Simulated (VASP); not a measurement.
# Ti3Ga (Fm-3m) in VASP: a series of runs

Runs on Ti3Ga. Level: PBEsol. Tasks: single point.

All numbers are computed with VASP 6.6.1; they aren't measurements. Logs are shortened: lines on timing, memory, paths and dates and some standing lists are left out, and cuts for length are marked.

### 1 The cell of the first run

Symmetry: Fm-3m, No. 225, cubic system. The conventional cell has a = 6.220 Å, b = 6.220 Å, c = 6.220 Å, α = 90.00°, β = 90.00°, γ = 90.00°. Within 3.6 Å of Ti (site symmetry -43m) lie 10 Ti at 2.69 to 3.11 Å and 4 Ga at 2.69 Å. Within 3.6 Å of Ti (site symmetry m-3m) lie 8 Ti at 2.69 Å and 6 Ga at 3.11 Å. Within 3.6 Å of Ga (site symmetry m-3m) lie 14 Ti at 2.69 to 3.11 Å.

### 2 Single point, PBEsol

File INCAR:

```
SYSTEM = Ti3Ga
PREC = Accurate ; ENCUT = 520
EDIFF = 1E-6 ; ISMEAR = -1
SIGMA = 0.1 ; LREAL = .False.
LASPH = .True. ; NELM = 60
ALGO = Normal ; ISIF = 2
LWAVE = .False. ; LCHARG = .False.
GGA = PS ; NBANDS = 32
```

File KPOINTS:

```
Automatic mesh
0
Gamma
  6 6 6
  0 0 0
```

File POSCAR:

```
Ti3Ga
1.0
    0.0000000000      3.1100472896      3.1100472896
    3.1100472896      0.0000000000      3.1100472896
    3.1100472896      3.1100472896      0.0000000000
Ti Ga
3 1
Direct
    0.7500000000      0.7500000000      0.7500000000
    0.0000000000      0.0000000000      0.0000000000
    0.2500000000      0.2500000000      0.2500000000
    0.5000000000      0.5000000000      0.5000000000
```

Potentials or basis: VASP PAW PBE potentials, release 64 (Ti_sv, Ga_d).

Launch:

```bash
cat potpaw_PBE.64/Ti_sv/POTCAR potpaw_PBE.64/Ga_d/POTCAR > POTCAR
mpirun -np 1 vasp_std > vasp.out
```

OUTCAR:

```text
SYSTEM = Ti3Ga
   PREC = Accurate
   ENCUT = 520
   EDIFF = 1E-6
   ISMEAR = -1
   LREAL = .False.
   LASPH = .True.
   NELM = 60
   ISIF = 2
   GGA = PS

 ion  position               nearest neighbor table
   1  0.750  0.750  0.750-   4 2.69   4 2.69   4 2.69   2 2.69   2 2.69   2 2.69   4 2.69   2 2.69

   2  0.000  0.000  0.000-   1 2.69   1 2.69   1 2.69   3 2.69   3 2.69   3 2.69   3 2.69   1 2.69

   3  0.250  0.250  0.250-   2 2.69   2 2.69   2 2.69   4 2.69   4 2.69   4 2.69   4 2.69   2 2.69

   4  0.500  0.500  0.500-   3 2.69   3 2.69   3 2.69   1 2.69   1 2.69   1 2.69   3 2.69   1 2.69

  LATTYP: Found a face centered cubic cell.
 ALAT       =     6.2200945792

  Lattice vectors:

 A1 = (   0.0000000000,   3.1100472896,   3.1100472896)
 A2 = (   3.1100472896,   0.0000000000,   3.1100472896)
 A3 = (   3.1100472896,   3.1100472896,   0.0000000000)

Analysis of symmetry for initial positions (statically):
=====================================================================
 Subroutine PRICEL returns:
 Original cell was already a primitive cell.

 Routine SETGRP: Setting up the symmetry group for a
 face centered cubic supercell.

 Subroutine GETGRP returns: Found 48 space group operations
 (whereof 48 operations were pure point group operations)
 out of a pool of 48 trial point group operations.

The static configuration has the point symmetry O_h .

Analysis of symmetry for dynamics (positions and initial velocities):
=====================================================================
 Subroutine PRICEL returns:
 Original cell was already a primitive cell.

 Routine SETGRP: Setting up the symmetry group for a
 face centered cubic supercell.

 Subroutine GETGRP returns: Found 48 space group operations
 (whereof 48 operations were pure point group operations)
 out of a pool of 48 trial point group operations.

The dynamic configuration has the point symmetry O_h .

 Subroutine INISYM returns: Found 48 space group operations
 (whereof 48 operations are pure point group operations),
 and found     1 'primitive' translations

----------------------------------------------------------------------------------------

                                     Primitive cell

  volume of cell :      60.1632

  direct lattice vectors                    reciprocal lattice vectors
     0.000000000  3.110047290  3.110047290    -0.160769260  0.160769260  0.160769260
     3.110047290  0.000000000  3.110047290     0.160769260 -0.160769260  0.160769260
     3.110047290  3.110047290  0.000000000     0.160769260  0.160769260 -0.160769260

  length of vectors
     4.398271057  4.398271057  4.398271057     0.278460526  0.278460526  0.278460526

  position of ions in fractional coordinates (direct lattice)
     0.750000000  0.750000000  0.750000000
     0.000000000  0.000000000  0.000000000
     0.250000000  0.250000000  0.250000000
     0.500000000  0.500000000  0.500000000

  ion indices of the primitive-cell ions
   primitive index   ion index
                 1           1
                 2           2
                 3           3
                 4           4

----------------------------------------------------------------------------------------

 KPOINTS: Automatic mesh

Automatic generation of k-mesh.
 Grid dimensions read from file:
 generate k-points for:    6    6    6

 Generating k-lattice:

  Cartesian coordinates                     Fractional coordinates (reciprocal lattice)
    -0.026794877  0.026794877  0.026794877     0.166666667  0.000000000  0.000000000
     0.026794877 -0.026794877  0.026794877     0.000000000  0.166666667  0.000000000
     0.026794877  0.026794877 -0.026794877     0.000000000  0.000000000  0.166666667

  Length of vectors
     0.046410088  0.046410088  0.046410088

  Shift w.r.t. Gamma in fractional coordinates (k-lattice)
     0.000000000  0.000000000  0.000000000

 Subroutine IBZKPT returns following result:
 ===========================================

 Found     16 irreducible k-points:

 Following reciprocal coordinates:
            Coordinates               Weight
  0.000000  0.000000  0.000000      1.000000
  0.166667  0.000000  0.000000      8.000000
  0.333333  0.000000  0.000000      8.000000
  0.500000  0.000000  0.000000      4.000000
  0.166667  0.166667  0.000000      6.000000
  0.333333  0.166667  0.000000     24.000000
[... 8 lines left out ...]
 -0.333333  0.333333  0.166667     24.000000
 -0.333333  0.500000  0.166667     12.000000
   k-points           NKPTS =     16   k-points in BZ     NKDIM =     16   number of bands    NBANDS=     32
   number of dos      NEDOS =    301   number of ions     NIONS =      4
   total plane-waves  NPLWV =  46656
   dimension x,y,z NGX =    36 NGY =   36 NGZ =   36
   dimension x,y,z NGXF=    72 NGYF=   72 NGZF=   72
   ions per type =               3   1
   NGX,Y,Z   is equivalent  to a cutoff of  13.61, 13.61, 13.61 a.u.
   NGXF,Y,Z  is equivalent  to a cutoff of  27.21, 27.21, 27.21 a.u.
 SYSTEM =  Ti3Ga
   PREC   = accura    normal or accurate (medium, high low for compatibility)
   ISTART =      0    job   : 0-new  1-cont  2-samecut
   ICHARG =      2    charge: 1-file 2-atom 10-const
   ISPIN  =      1    spin polarized calculation?
   LNONCOLLINEAR =      F non collinear calculations
   LSORBIT =      F    spin-orbit coupling
   LASPH  =      T    aspherical Exc in radial PAW
   ENCUT  =  520.0 eV  38.22 Ry    6.18 a.u.   8.18  8.18  8.18*2*pi/ulx,y,z
   NELM   =     60;   NELMIN=  2; NELMDL= -5     # of ELM steps
   EDIFF  = 0.1E-05   stopping-criterion for ELM
   LREAL  =      F    real-space projection
   EDIFFG = 0.1E-04   stopping-criterion for IOM
   NSW    =      0    number of steps for IOM
   IBRION =     -1    ionic relax: 0-MD 1-quasi-New 2-CG
   NFREE  =      0    steps in history (QN), initial steepest desc. (CG)
   ISIF   =      2    stress and relaxation
   ISYM   =      2    0-nonsym 1-usesym 2-fastsym
   POTIM  = 0.5000    time-step for ionic-motion
   TEBEG  =    0.0;   TEEND  =   0.0 temperature during run
   PSTRESS=    0.0 pullay stress
   NELECT =      49.0000    total number of electrons
   NUPDOWN=      -1.0000    fix difference up-down
   EMIN   =  10.00;   EMAX   =-10.00  energy-range for DOS
   EFERMI =   0.00;   METHOD = LEGACY
   ISMEAR =    -1;   SIGMA  =   0.10  broadening in eV -4-tet -1-fermi 0-gaus
   EFERMI_NEDOS =   21; number of points for ismear=-14 and -15
   IALGO  =     38    algorithm
   IMIX   =      4    mixing-type and parameters
     AMIX     =   0.40;   BMIX     =  1.00
     AMIX_MAG =   1.60;   BMIX_MAG =  1.00
  volume/ion in A,a.u.               =      15.04       101.50
  Fermi-wavevector in a.u.,A,eV,Ry     =   1.528844  2.889096 31.801771  2.337364
  Thomas-Fermi vector in A             =   2.636547
   LORBIT       =      0    0 simple, 1 ext, 2 COOP (PROOUT), +10 PAW based schemes
   GGA     = PS    functional components
   LHFCALC =     F    Hartree Fock is set to
   AEXX    =    0.0000 exact exchange contribution
   IVDW    =     0    specifies the selected vdW correction
   LEPSILON=     F    determine dielectric tensor
   LRPA    =     F    only Hartree local field effects (RPA)
 non-spin polarized calculation
  energy-cutoff  :      520.00
  volume of cell :       60.16
 maximum number of plane-waves:      1639
 NGX is ok and might be reduce to    36
   NGX = 17   NGY = 17   NGZ = 17

 number of electron      48.9999985 magnetization

 Free energy of the ion-electron system (eV)
  ---------------------------------------------------
  ext. energy  EPLUGINS =         0.00000000
  ---------------------------------------------------
  free energy    TOTEN  =       -29.26536269 eV

  energy without entropy =      -29.07057404  energy(sigma->0) =      -29.16796836

 E-fermi :   8.9953     XC(G=0): -12.3434

 val. band max:        8.9923999714   @ k =   0.1667   0.0000   0.0000
 cond. band min:       8.9981394461   @ k =   0.5000   0.3333   0.0000
 fundamental gap:      0.0057394747
 Fermi energy:         8.9952869481

 k-point     1 :       0.0000    0.0000    0.0000
  band No.  band energies     occupation
      1     -47.2275      2.00000
      2     -47.1173      2.00000
      3     -46.7935      2.00000
      4     -23.6379      2.00000
      5     -23.6379      2.00000
      6     -23.6379      2.00000
[... 24 lines left out ...]
     31      12.2650      0.00000
     32      12.4333      0.00000

 k-point     2 :       0.1667    0.0000    0.0000
  band No.  band energies     occupation
      1     -47.2154      2.00000
      2     -47.1212      2.00000
      3     -46.8020      2.00000
      4     -23.7188      2.00000
      5     -23.6909      2.00000
      6     -23.6909      2.00000
[... 24 lines left out ...]
     31      12.1940      0.00000
     32      12.4762      0.00000

 k-point     3 :       0.3333    0.0000    0.0000
  band No.  band energies     occupation
      1     -47.1863      2.00000
      2     -47.1325      2.00000
      3     -46.8204      2.00000
      4     -23.7350      2.00000
      5     -23.7350      2.00000
      6     -23.7307      2.00000
[... 24 lines left out ...]
     31      12.1222      0.00000
     32      12.2655      0.00000

 k-point     4 :       0.5000    0.0000    0.0000
  band No.  band energies     occupation
      1     -47.1621      2.00000
      2     -47.1469      2.00000
      3     -46.8305      2.00000
      4     -23.7515      2.00000
      5     -23.7515      2.00000
      6     -23.7052      2.00000
[... 24 lines left out ...]
     31      12.0402      0.00000
     32      12.1353      0.00000

 k-point     5 :       0.1667    0.1667    0.0000
  band No.  band energies     occupation
      1     -47.2116      2.00000
      2     -47.1221      2.00000
      3     -46.8050      2.00000
      4     -23.7477      2.00000
      5     -23.7477      2.00000
      6     -23.6462      2.00000
[... 304 lines left out ...]
     31      11.7397      0.00000
     32      11.9381      0.00000

 k-point    14 :       0.5000    0.3333    0.1667
  band No.  band energies     occupation
      1     -47.1681      2.00000
      2     -47.1367      2.00000
      3     -46.8347      2.00000
      4     -23.8423      2.00000
      5     -23.7761      2.00000
      6     -23.6997      2.00000
[... 24 lines left out ...]
     31      12.0224      0.00000
     32      12.2865      0.00000

 k-point    15 :      -0.3333    0.3333    0.1667
  band No.  band energies     occupation
      1     -47.1507      2.00000
      2     -47.1467      2.00000
      3     -46.8424      2.00000
      4     -23.8632      2.00000
      5     -23.7368      2.00000
      6     -23.7153      2.00000
[... 24 lines left out ...]
     31      11.7366      0.00000
     32      12.0538      0.00000

 k-point    16 :      -0.3333    0.5000    0.1667
  band No.  band energies     occupation
      1     -47.1517      2.00000
      2     -47.1416      2.00000
      3     -46.8465      2.00000
      4     -23.8897      2.00000
      5     -23.8002      2.00000
      6     -23.6693      2.00000
[... 24 lines left out ...]
     31      11.7585      0.00000
     32      11.8333      0.00000

------------------------ aborting loop because EDIFF is reached ----------------------------------------

  FORCE on cell =-STRESS in cart. coord.  units (eV):
  Direction    XX          YY          ZZ          XY          YZ          ZX
  --------------------------------------------------------------------------------------
  -------------------------------------------------------------------------------------
  Total        2.2063060      2.2063060      2.2063060     -0.0000000     -0.0000000      0.0000000
  in kB       58.7550712     58.7550712     58.7550712     -0.0000000     -0.0000000      0.0000000
  external PRESSURE =      58.7550712 kB  Pullay stress =       0.0000000 kB

 VOLUME and BASIS-vectors are now :
 -----------------------------------------------------------------------------
  energy-cutoff  :      520.00
  volume of cell :       60.16
      direct lattice vectors                 reciprocal lattice vectors
     0.000000000  3.110047290  3.110047290    -0.160769260  0.160769260  0.160769260
     3.110047290  0.000000000  3.110047290     0.160769260 -0.160769260  0.160769260
     3.110047290  3.110047290  0.000000000     0.160769260  0.160769260 -0.160769260

 POSITION                                       TOTAL-FORCE (eV/Angst)
 -----------------------------------------------------------------------------------
      4.66507      4.66507      4.66507         0.000000      0.000000      0.000000
      0.00000      0.00000      0.00000         0.000000      0.000000      0.000000
      1.55502      1.55502      1.55502        -0.000000     -0.000000     -0.000000
      3.11005      3.11005      3.11005         0.000000      0.000000      0.000000
 -----------------------------------------------------------------------------------
    total drift:                                0.000000      0.000000      0.000000

  FREE ENERGIE OF THE ION-ELECTRON SYSTEM (eV)
  ---------------------------------------------------
  free  energy   TOTEN  =       -29.2653626880 eV

  energy  without entropy=      -29.0705740404  energy(sigma->0) =      -29.16796836
```

Wall time 68 s (1 thread of Intel Xeon 8259CL, shared host); peak memory 0.21 GiB.

What came out:

```
Free energy            : -29.2654 eV
Pressure               : 5.9 GPa
Band gap on the k mesh : zero (an odd number of electrons rules out a gap without spin polarisation)
```

Caveat: the cell stands under pressure; the PAW data sets were made with another functional, which shifts forces and pressure a little.

### 3 Single point, PBEsol

This run uses another cell than the first one, of 15.48 Å³/atom.

File INCAR:

```
ALGO = Normal ; EDIFF = 1E-7
ENCUT = 520 ; GGA = PS
ISIF = 2 ; ISMEAR = -1
LASPH = True ; LCHARG = False
LREAL = False ; LWAVE = False
NBANDS = 32 ; NELM = 100
PREC = Accurate ; SIGMA = 0.1
```

File KPOINTS:

```
k-points
0
Gamma
  6 6 6
```

File POSCAR:

```
Ti3Ga
1.0
    0.0000000000      3.1398103161      3.1398103161
    3.1398103161      0.0000000000      3.1398103161
    3.1398103161      3.1398103161      0.0000000000
Ti Ga
3 1
Direct
    0.7500000000      0.7500000000      0.7500000000
    0.0000000000      0.0000000000      0.0000000000
    0.2500000000      0.2500000000      0.2500000000
    0.5000000000      0.5000000000      0.5000000000
```

Potentials or basis: VASP PAW PBE potentials, release 64 (Ti_sv, Ga_d).

Launch:

```bash
cat potpaw_PBE.64/Ti_sv/POTCAR potpaw_PBE.64/Ga_d/POTCAR > POTCAR
mpirun -np 1 vasp_std > vasp.out
```

Wall time 64 s (1 thread of Intel Xeon 8259CL, shared host); peak memory 0.21 GiB.

It converged, with:

| Item | Value |
| --- | --- |
| Free energy | -29.3081 eV |
| Pressure | 1.9 GPa |
| Band gap on the k mesh | zero (an odd number of electrons rules out a gap without spin polarisation) |

Levels at points of the mesh, in eV from the Fermi level:
```
           k point  band 22  band 23  band 24  band 25  band 26  band 27
(0.00, 0.00, 0.00)    -1.71    -1.71     0.07     0.07     0.07     2.66
(0.50, 0.00, 0.00)    -0.47    -0.42    -0.42     0.09     0.09     1.08
(0.50, 0.50, 0.00)    -0.79    -0.79    -0.25    -0.13    -0.13     1.29
```

Caveat: the PAW data sets were made with another functional, which shifts forces and pressure a little.

### 4 Single point, PBEsol

This run uses another cell than the first one, of 15.91 Å³/atom.

File INCAR:

```
  PREC = Accurate
  ENCUT = 520
  EDIFF = 1E-6
  ISMEAR = -1
  SIGMA = 0.1
  LREAL = F
  LASPH = T
  NELM = 100
  ALGO = Normal
  ISIF = 2
  LWAVE = F
  LCHARG = F
  GGA = PS
  NBANDS = 32
```

File KPOINTS:

```
regular mesh
0
Gamma
  6 6 6
```

File POSCAR:

```
Ti3Ga
1.0
    0.0000000000      3.1690195313      3.1690195313
    3.1690195313      0.0000000000      3.1690195313
    3.1690195313      3.1690195313      0.0000000000
Ti Ga
3 1
Direct
    0.7500000000      0.7500000000      0.7500000000
    0.0000000000      0.0000000000      0.0000000000
    0.2500000000      0.2500000000      0.2500000000
    0.5000000000      0.5000000000      0.5000000000
```

Launch:

```bash
cat potpaw_PBE.64/Ti_sv/POTCAR potpaw_PBE.64/Ga_d/POTCAR > POTCAR
mpirun -np 1 vasp_std > vasp.out
```

Run time: 55 s. Hardware: 1 thread of Intel Xeon 8259CL, shared host; peak memory 0.21 GiB.

Results (log left out):

| Quantity | Value |
| --- | --- |
| Free energy | -29.3107 eV |
| Pressure | -1.5 GPa |
| Band gap on the k mesh | zero (an odd number of electrons rules out a gap without spin polarisation) |

Levels at points of the mesh, in eV from the Fermi level:
```tsv
k point	band 21	band 22	band 23	band 24	band 25	band 26	band 27	band 28
(0.00, 0.00, 0.00)	-1.94	-1.63	-1.63	0.06	0.06	0.06	2.57	2.57
(0.50, 0.00, 0.00)	-2.12	-0.45	-0.39	-0.39	0.08	0.08	1.02	1.16
(0.50, 0.50, 0.00)	-1.85	-0.79	-0.79	-0.22	-0.12	-0.12	1.23	1.23
```

Caveat: the PAW data sets were made with another functional, which shifts forces and pressure a little.

[end of part 1 of 2]
